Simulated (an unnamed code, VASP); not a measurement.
# Cross-check of BaCuTeS between VASP and the unnamed code, part 2 of 2

Aim: how closely do two programs agree when they are given the same cell, functional and k mesh? The cell is invented: As first built, before any earlier steps moved the atoms: it takes the BaCuS2 structure with some of its atoms replaced by other elements, volume scaled by an estimate. It may not be a known or stable phase. The cell comes out of the VASP series on this material, whose earlier steps may have relaxed, scaled or displaced it; both programs get it as it stands.

VASP 6.6.1 and the unnamed code.

So far: Set-up; VASP: relaxation of cell and atoms, PBEsol.

## 3. The unnamed code: relaxation of cell and atoms, PBEsol

Level of this step: the unnamed code beside VASP: Kohn-Sham DFT, plane waves, PBEsol (unnamed code).

The unnamed code runs on its default PAW (the set named soft_2) files.

The same cell, functional, mesh and smearing now go to the unnamed code, which takes its cutoff from its data sets.

input.yaml

```yaml
crystal:
  lattice:
    - [-1.9253954439, 2.1856361473, 6.0190624853]
    - [1.9253954439, -2.1856361473, 6.0190624853]
    - [1.9253954439, 2.1856361473, -6.0190624853]
  atoms:
    - { symbol: Ba, position: [0.972156182, 0.972156182, 0.0] }
    - { symbol: Te, position: [0.652478741, 0.652478741, 0.0] }
    - { symbol: Cu, position: [0.2616909618, 0.7616909618, 0.5] }
    - { symbol: S, position: [0.3636741152, 0.3636741152, 0.0] }
hamiltonian:
  xc: pbesol
  pseudopotentials: { kind: paw }
kpoints:
  mp_grid: { grid: [7, 7, 7] }
scf:
  occupations: { method: fermi_dirac, width: 0.05 }
relax:
  f_tol: 0.01
  max_steps: 60
  cell: { stress_tol: 0.05 }
output:
  forces: true
  stress: true
  write_density: true
  write_potential: true
  elf: true
  volumetric_format: npy
```

On the command line:

```bash
$ dft run input.yaml --threads 4 --pin off --max-ram 9216MiB --backend cpu --events-out ev --progress --plain --runs-dir out
```

Numbers of over 12 decimals in the logs are rounded to 6 here.

The program printed:

```text
Engine: dft, aarch64-unknown-linux-gnu
Pseudopotentials: kind: paw
Pseudopotential: Ba, paw, valence charge 10, recommended cutoff 420 eV (normal), Ba.paw
Pseudopotential: Te, paw, valence charge 16, recommended cutoff 420 eV (normal), Te.paw
Pseudopotential: Cu, paw, valence charge 19, recommended cutoff 420 eV (normal), Cu.paw
Pseudopotential: S, paw, valence charge 6, recommended cutoff 420 eV (normal), S.paw
Functional definition: PBEsol
  exchange = pbesol_x
  correlation = pbesol_c
Crystal: 4 atoms, lattice volume = 101.318 Å³
Basis set: ecut = 420 eV, 1985 PW (Γ), exchange–correlation on 90×90×90 points (8 copies of the dense FFT grid, shifted against one another)
Bands: 31, of which v1, the nominal top of the filled ones, is band 26 counted from 1 (25 counted from 0)
Symmetry: 4 space group operations
Space group: Imm2 (ITA 44), of the structure as read, at distance tolerance 4.7e-5 Å
k-points: 64 of 343 (time reversal used)
Non-local potential: Ba, projectors of the file, l = 0: 3, l = 1: 2, l = 2: 2, l = 3: 2
Non-local potential: Te, projectors of the file, l = 0: 2, l = 1: 2, l = 2: 2, l = 3: 2
Non-local potential: Cu, projectors of the file, l = 0: 3, l = 1: 2, l = 2: 3, l = 3: 1
Non-local potential: S, projectors of the file, l = 0: 2, l = 1: 2, l = 2: 2
PAW form: soft (Blöchl's): semilocal exchange-correlation on the pseudo side does not see the compensation charge
PAW frozen core: Ba, regenerated for the run's functional, and the local potential with it (the file was generated under x = pbe(κ = 0.804, μ = 0.219515), c = pbe(β = 0.066725))
PAW frozen core: Te, regenerated for the run's functional, and the local potential with it (the file was generated under x = pbe(κ = 0.804, μ = 0.219515), c = pbe(β = 0.066725))
PAW frozen core: Cu, regenerated for the run's functional, and the local potential with it (the file was generated under x = pbe(κ = 0.804, μ = 0.219515), c = pbe(β = 0.066725))
PAW frozen core: S, regenerated for the run's functional, and the local potential with it (the file was generated under x = pbe(κ = 0.804, μ = 0.219515), c = pbe(β = 0.066725))
PAW one-centre angular grid: Ba, 194 points (default); XC on 64 Gauss nodes
PAW one-centre angular grid: Te, 590 points (default); XC on 64 Gauss nodes
PAW one-centre angular grid: Cu, 590 points (default); XC on 64 Gauss nodes
PAW one-centre angular grid: S, 110 points (default); XC on 64 Gauss nodes
Initial density: superposition of atomic densities (neutral atoms: chi_scale 0, normalization atom), corrected by the library's trained network
Initial wavefunctions: pseudopotential atomic-orbital guess
Functional: x = pbesol(κ = 0.804, μ = 0.123457), c = pbesol(β = 0.046)
SCF iter   1: F=—  HF=-20241.767654 eV  |F-HF|=—  |Δ(HF+E_count)|=         —  Δρ=1.12e-2  dr2=1.22e-1  ethr=1.77e-3  ⟨swp⟩=8.8  Hψ=10753  notcnv=0
preconditioner: auto → Kerker (q_TF=auto, 2.433 Å⁻¹)  [metal: Δε(μ)=0.016 eV  Ē_g=9.200 eV  σ=0.050 eV  W_gap=0.08  n_scr=32 (ndim 8)  ℏωp=20.5 eV  f_vac=0.003  D(μ)=2.00/eV (n_scr^D=10)]
SCF iter   2: F=—  HF=-20241.750121 eV  |F-HF|=—  |Δ(HF+E_count)|=   1.75e-2  Δρ=2.85e-3  dr2=2.05e-2  ethr=2.38e-4  ⟨swp⟩=2.0  Hψ=3525  notcnv=0  defer=54
SCF iter   3: F=—  HF=-20241.746647 eV  |F-HF|=—  |Δ(HF+E_count)|=   3.47e-3  Δρ=2.07e-3  dr2=8.27e-3  ethr=4.03e-5  ⟨swp⟩=2.2  Hψ=3072  notcnv=0  defer=54
SCF iter   4: F=—  HF=-20241.745268 eV  |F-HF|=—  |Δ(HF+E_count)|=   1.38e-3  Δρ=5.18e-4  dr2=5.30e-4  ethr=1.62e-5  ⟨swp⟩=2.0  Hψ=2896  notcnv=0  defer=54
SCF iter   5: F=—  HF=-20241.745194 eV  |F-HF|=—  |Δ(HF+E_count)|=   7.36e-5  Δρ=1.20e-4  dr2=5.24e-5  ethr=1.04e-6  ⟨swp⟩=2.1  Hψ=2965  notcnv=0  defer=54
SCF iter   6: F=—  HF=-20241.745178 eV  |F-HF|=—  |Δ(HF+E_count)|=   1.60e-5  Δρ=5.41e-5  dr2=6.95e-6  ethr=1.03e-7  ⟨swp⟩=2.0  Hψ=3212  notcnv=0  defer=54
SCF iter   7: F=—  HF=-20241.745178 eV  |F-HF|=—  |Δ(HF+E_count)|=   1.32e-7  Δρ=2.95e-5  dr2=1.82e-6  ethr=1.36e-8  ⟨swp⟩=2.3  Hψ=3435  notcnv=0  defer=54
SCF iter   8: F=—  HF=-20241.745178 eV  |F-HF|=—  |Δ(HF+E_count)|=   1.18e-7  Δρ=8.15e-6  dr2=1.47e-7  ethr=3.56e-9  ⟨swp⟩=2.4  Hψ=3221  notcnv=0  defer=54
SCF iter   9: F=-20241.745178 eV  HF=-20241.745178 eV  |F-HF|=2.94e-8  |Δ(HF+E_count)|=   1.85e-8  Δρ=4.76e-6  dr2=4.52e-8  ethr=1.96e-10  ⟨swp⟩=9.7  Hψ=14686  notcnv=0
SCF 1 converged in 9 iterations: F = -20241.745178 eV  dr2 = 4.52e-8
  greatest PAW one-centre occupation: 1.000 electrons in one spin orbital (limit 2), on the Cu atom at site 2 (counted from 0), in its partial waves of l = 0
relax step   1: F+E_penalty+E_count = -20241.74517796 eV  Δ(F+E_penalty+E_count) = +0.000e0 eV  max|allowed force component| = 3.452e-2 eV/Å  Δτ_max = 0.0000 Å  P = -0.559 GPa  Ω = 101.318 Å³  (9 SCF iters, dr2 threshold 1.00e-7 eV, accepted)
[...]
relax step   2: F+E_penalty+E_count = -20241.74771433 eV  Δ(F+E_penalty+E_count) = -2.536e-3 eV  max|allowed force component| = 5.645e-2 eV/Å  Δτ_max = 0.0117 Å  P = +0.078 GPa  Ω = 100.165 Å³  energy of the carried Pulay correction = +1.724e-4 eV  (7 SCF iters, dr2 threshold 4.00e-7 eV, accepted)
[...]
relax step   3: F+E_penalty+E_count = -20241.74863629 eV  Δ(F+E_penalty+E_count) = -9.220e-4 eV  max|allowed force component| = 1.573e-2 eV/Å  Δτ_max = 0.0094 Å  P = +0.089 GPa  Ω = 100.255 Å³  energy of the carried Pulay correction = +1.589e-4 eV  (6 SCF iters, dr2 threshold 1.99e-7 eV, accepted)
[...]
relax step   4: F+E_penalty+E_count = -20241.74891907 eV  Δ(F+E_penalty+E_count) = -2.828e-4 eV  max|allowed force component| = 1.363e-2 eV/Å  Δτ_max = 0.0029 Å  P = +0.046 GPa  Ω = 100.377 Å³  energy of the carried Pulay correction = +1.406e-4 eV  (7 SCF iters, dr2 threshold 9.61e-8 eV, accepted)
[...]
relax step   5: F+E_penalty+E_count = -20241.74895774 eV  Δ(F+E_penalty+E_count) = -3.867e-5 eV  max|allowed force component| = 1.052e-2 eV/Å  Δτ_max = 0.0040 Å  P = -0.061 GPa  Ω = 100.610 Å³  energy of the carried Pulay correction = +1.056e-4 eV  (7 SCF iters, dr2 threshold 2.48e-8 eV, accepted)
[...]
relax step   6: F+E_penalty+E_count = -20241.74901890 eV  Δ(F+E_penalty+E_count) = -6.116e-5 eV  max|allowed force component| = 1.976e-4 eV/Å  Δτ_max = 0.0018 Å  P = -0.002 GPa  Ω = 100.506 Å³  energy of the carried Pulay correction = +1.212e-4 eV  (6 SCF iters, dr2 threshold 2.26e-8 eV, accepted)
[...]
relax step   7: F+E_penalty+E_count = -20241.74888980 eV  Δ(F+E_penalty+E_count) = +1.291e-4 eV  max|allowed force component| = 2.423e-4 eV/Å  Δτ_max = 0.0000 Å  P = -0.001 GPa  Ω = 100.506 Å³  stress off target by 2.62e-3 GPa  SCF on the basis re-selected at this cell (its energy is not comparable with the rows above)  (7 SCF iters)
basis re-selected at this cell: Δ(F+E_penalty+E_count) = +1.291e-4 eV, ΔP = +0.001 GPa vs the last step (what re-selecting the basis moved, of the pressure what is left beyond the Pulay correction that the steps carried, after the strain that the cell walked since its last selection, with what the two solves' SCF thresholds leave and, on support functions, any second-order correction that the steps lacked; it is no m [...]
SCF converged after 7 iterations
Free energy (F): -20241.748890 eV
Harris-Foulkes:  -20241.748890 eV  (|F-HF|=3.64e-12)
Internal energy: -20241.732472 eV  (E = F + TS)
E sigma→0 (E₀):  -20241.740681 eV
Entropy (-TS):   -0.016418 eV (-4.105 meV/atom)
Fermi energy:    9.527299 eV
--- Per-component energies (eV) ---
  E_band       = -746.233576
  E_kinetic    = 758.563573
  E_local      = -7919.202659  (includes V_loc(G=0)·N_el)
  E_nonlocal   = 173.615918
  E_hartree    = 3780.642852
  E_xc         = -476.696006
  E_vxc        = -444.374650  (∫ρ·V_xc dr)
  E_paw        = -11938.239075  (= ΣΔE_a)
  E_vpaw       = -876.121853  (= ΣTr[D̂ρ^β])
  E_aug_tail   = 0.000062  (compensation charges beyond the density's cutoff)
  E_ewald      = -4621.211537
  E_core_change = 0.794400  (= ΣΔE_core)
  E_smearing   = -0.016418  (= −TS)
  E_closure    = 0.000000  (closes the sum)
  Σ components = -20241.748890   (vs F -20241.748890, Δ=0.00e0)
--- Forces (eV/Å), atoms counted from 1 ---
  atom   1  Ba     0.00000000     0.00000000     0.00022867
  atom   2  Te     0.00000000     0.00000000     0.00010794
  atom   3  Cu     0.00000000     0.00000000    -0.00024342
  atom   4  S      0.00000000     0.00000000    -0.00009754
  max |Σ_I F_I| component: 4.35e-6 eV/Å
--- Stress (GPa, compression-positive) ---
       -0.002622       0.000000       0.000000
        0.000000       0.001052       0.000000
        0.000000       0.000000      -0.001385
  P = ⅓ Tr σ = -0.0010 GPa (-0.010 kbar)
--- Band table (eV; the first three rows and the last of 64) ---
  k-point 0: bands = [... 22 lower, 8.5189, 9.4569, 10.2585, 10.3599, 10.4854, 12.2536, 13.6709, 13.9344, ... 1 higher]
  k-point 1: bands = [... 22 lower, 8.0892, 8.8108, 9.2997, 10.1865, 11.6344, 12.9140, 14.1036, 14.1595, ... 1 higher]
  k-point 2: bands = [... 22 lower, 7.6121, 8.4042, 8.4678, 9.6276, 12.7340, 13.1154, 13.5173, 13.8729, ... 1 higher]
  k-point 63: bands = [... 22 lower, 8.0724, 8.7069, 9.4549, 9.7439, 11.0138, 12.0073, 13.1574, 13.8310, ... 1 higher]
--- Relaxed structure (6 steps of the walk, 6 accepted, 1 SCFs on fresh bases) ---
  F+E_penalty+E_count = -20241.74888980 eV   max|allowed force component| = 2.423e-4 eV/Å   (the final SCF, on the basis selected at the relaxed cell)
  cell:  # Å, volume = 100.5059 Å³
    - [-1.904409, 2.169811, 6.080642]
    - [1.904409, -2.169811, 6.080642]
    - [1.904409, 2.169811, -6.080642]
  atoms:
    - { symbol: Ba, position: [0.971083, 0.971083, 2.8302983841162777e-19] }
    - { symbol: Te, position: [0.652715, 0.652715, 3.366133225349129e-19] }
    - { symbol: Cu, position: [0.262032, 0.762032, 0.500000] }
    - { symbol: S, position: [0.364170, 0.364170, 2.435175304013031e-19] }
```

Run time: 38 s. Hardware: 4 threads of Arm Neoverse V2, shared host; peak memory 0.59 GiB; 2.3 min of CPU time.

## 4. Comparison

Known differences besides the PAW data sets themselves: both relaxations stop at a tolerance, which leaves soft axes loose, and VASP keeps its plane-wave basis; the data sets hold 51 valence electrons in the unnamed code (default PAW (the set named soft_2) files) and 33 in VASP; the cutoff is 420 eV in the unnamed code and 400 eV in VASP; the unnamed code makes its cores anew for this functional, VASP keeps those of its PBE data sets; VASP leaves aspherical gradient terms in its spheres out (LASPH is not set), the unnamed code keeps them; the unnamed code adds a Pulay correction to the stress that steers its cell, VASP none. Total energies have different zeros and are not compared.

Compared:

| quantity | unnamed code | VASP | difference |
| --- | --- | --- | --- |
| volume (Å³) | 100.51 | 101.43 | -0.91 % |
| edge a after relaxation, in the typed setting (Å) | 6.731 | 6.725 | +0.09 % |

The walks stopped with 0.00 GPa left in the unnamed code and -0.01 GPa in VASP; each walk ends within a tolerance, so the volume difference is uncertain by about these residues over the bulk modulus, most in soft cells.

## 5. What came out

| Quantity | Value |
| --- | --- |
| difference in volume (relaxation of cell and atoms, PBEsol) | -0.91 % |

In words: The difference in volume is -0.91 % (relaxation of cell and atoms, PBEsol), within the 1.2 % picked in this series as the mark of a large difference, as far as the stopping tolerances let one tell. Differences of this kind measure data sets and numerical settings, not the functional's error against experiment.

[Lines on the potential files, build, host, timing and source positions are cut from VASP's logs without a mark.]

[Logs are printed without paths, hosts, clocks, repeated set-up lines and the standing remarks that a program may print on its own settings, such as how far it seeks lower states.]

[Hosts, paths, dates, database ids (printed as entryN), source tags and the programs' standing remarks are cut or masked in the printed files.]
